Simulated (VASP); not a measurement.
Wanted: the native input for a VASP 6.6.1 run.

| Quantity | Value |
| --- | --- |
| Task | electric field gradients |
| Functional | PBE |
| Potentials or basis | VASP PAW PBE potentials, release 64 (Sc_sv, B) |
| Cutoff | 520 eV |
| k mesh | 6 × 6 × 6 |
| Occupations | fermi-dirac, width 0.05 eV |
| Spin | no spin polarisation |
| Dipole correction | no |
| Further INCAR settings | ALGO = Normal; EDIFF = 1e-08; NBANDS = 36 |

The structure of ScB12 lies in POSCAR:

```
ScB12
1.0
    0.0000000000      3.7010000000      3.7010000000
    3.7010000000      0.0000000000      3.7010000000
    3.7010000000      3.7010000000      0.0000000000
Sc B
1 12
Direct
    0.0000000000      0.0000000000      0.0000000000
    0.8385835191      0.5000000000      0.5000000000
    0.8385835191      0.5000000000      0.1614164809
    0.5000000000      0.8385835191      0.1614164809
    0.5000000000      0.8385835191      0.5000000000
    0.1614164809      0.5000000000      0.5000000000
    0.5000000000      0.1614164809      0.5000000000
    0.5000000000      0.1614164809      0.8385835191
    0.1614164809      0.5000000000      0.8385835191
    0.1614164809      0.8385835191      0.5000000000
    0.5000000000      0.5000000000      0.8385835191
    0.5000000000      0.5000000000      0.1614164809
    0.8385835191      0.1614164809      0.5000000000
```

The cell comes from a database or a generator and needn't be the stable form of this composition.

These files were run (other wordings do the same):

INCAR

```
SYSTEM = ScB12
  PREC = Accurate
  ENCUT = 520
  EDIFF = 1E-8
  ISMEAR = -1
  SIGMA = 0.05
  LREAL = .FALSE.
  LASPH = .TRUE.
  NELM = 80
  ALGO = Normal
  ISIF = 2
  LWAVE = .FALSE.
  LCHARG = .FALSE.
  GGA = PE
  LEFG = .TRUE.
  NBANDS = 36
```

KPOINTS

```
Automatic mesh
0
G
  6 6 6
  0 0 0
```

Potentials or basis: VASP PAW PBE potentials, release 64 (Sc_sv, B).

Run with:

```bash
$ cat potpaw_PBE.64/Sc_sv/POTCAR potpaw_PBE.64/B/POTCAR > POTCAR
$ mpirun -np 1 vasp_std > vasp.out
```

It gave:

| Item | Value |
| --- | --- |
| Pressure | 0.7 GPa |
| Band gap on the k mesh | none (metal or under the smearing width) |

Run time: 75 s on 1 thread of Intel(R) Xeon(R) 6975P-C (Granite Rapids) (shared host), peak memory 0.24 GiB.
